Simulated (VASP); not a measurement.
# InAs, self-consistent run: which settings are enough?

InAs, P1 (no. 1), 2 atoms in the cell. PBE; PAW potentials In_d, As (PBE set). VASP 6.6.1. The atoms are moved at random off their ideal places.

Wanted: energy within 1 meV/atom; forces within 0.005 eV/Å; pressure within 0.1 GPa.

POSCAR:
```
InAs
1.0
    0.0000000000      3.0180000000      3.0180000000
    3.0180000000      0.0000000000      3.0180000000
    3.0180000000      3.0180000000      0.0000000000
In As
1 1
Direct
    0.0015880000     -0.0003590000      0.0009890000
    0.7473860000      0.7520600000      0.7494470000
```

## FFT grids and symmetry tolerance typed by hand

| FFT grids and symmetry tolerance typed by hand | Energy less reference (meV/atom) | Forces, largest deviation (eV/Å) | Pressure (GPa) | SCF iterations | Time (s) |
|---|---|---|---|---|---|
| default | 0.0 | 0.0000 | 4.42 | 16 | 132 |
| NGX, NGY, NGZ = 40, 40, 40 | 0.0 | 0.0001 | 4.42 | 16 | 248 |
| NGX, NGY, NGZ = 24, 24, 24 | 0.0 | 0.0001 | 4.42 | 16 | 35 |
| NGX, NGY, NGZ = 20, 20, 20 | -0.2 | 0.0008 | 4.42 | 16 | 49 |
| NGX, NGY, NGZ = 18, 18, 18 | -0.3 | 0.0007 | 4.41 | 16 | 47 |
| NGXF, NGYF, NGZF = 46, 46, 46 | 0.0 | 0.0001 | 4.42 | 16 | 131 |
| NGXF, NGYF, NGZF = 90, 90, 90 | 0.0 | 0.0001 | 4.42 | 16 | 138 |
| SYMPREC = 0.001 | -0.6 | 0.0105 | 4.42 | 14 | 63 |
| SYMPREC = 1e-08 | 0.0 | 0.0000 | 4.42 | 16 | 127 |
| EWALD_CUTOFF = 2.0 | -1666.8 | 0.1154 | -15.50 | 16 | 119 |
| EWALD_CUTOFF = 8.0 | 0.0 | 0.0000 | 4.42 | 16 | 125 |

## Question

For each series: keep the first row unless others stay within half of the tolerance and take at least 30 % less time, and then take the fastest.

## Answer

- FFT grids and symmetry tolerance typed by hand: NGX, NGY, NGZ = 24, 24, 24

## The input

INCAR:
```
SYSTEM = InAs
ALGO = Normal ; EDIFF = 1E-7
ENCUT = 450 ; ISIF = 2
ISMEAR = 0 ; LASPH = .True.
LCHARG = .False. ; LREAL = .False.
LWAVE = .False. ; NELM = 100
NGX = 24 ; NGY = 24
NGZ = 24 ; PREC = Accurate
SIGMA = 0.02
```

KPOINTS:
```
k-points
0
Gamma
  7 7 7
```

Commands:
```
cat potpaw_PBE.64/In_d/POTCAR potpaw_PBE.64/As/POTCAR > POTCAR
mpirun -np 1 vasp_std > vasp.out
```

The chosen input took VASP 6.6.1 35 s on 1 core (Intel Xeon Platinum 8488C (Sapphire Rapids)), a shared host.

## An input that fails: an FFT grid typed too coarse

It runs to its end, but against the unchanged starting input it is off by 18.4 meV/atom in the energy, 0.0124 eV/Å in the forces, 0.18 GPa in the pressure.

Changes against the starting input:
```
+ NGX = 12
+ NGY = 12
+ NGZ = 12
```
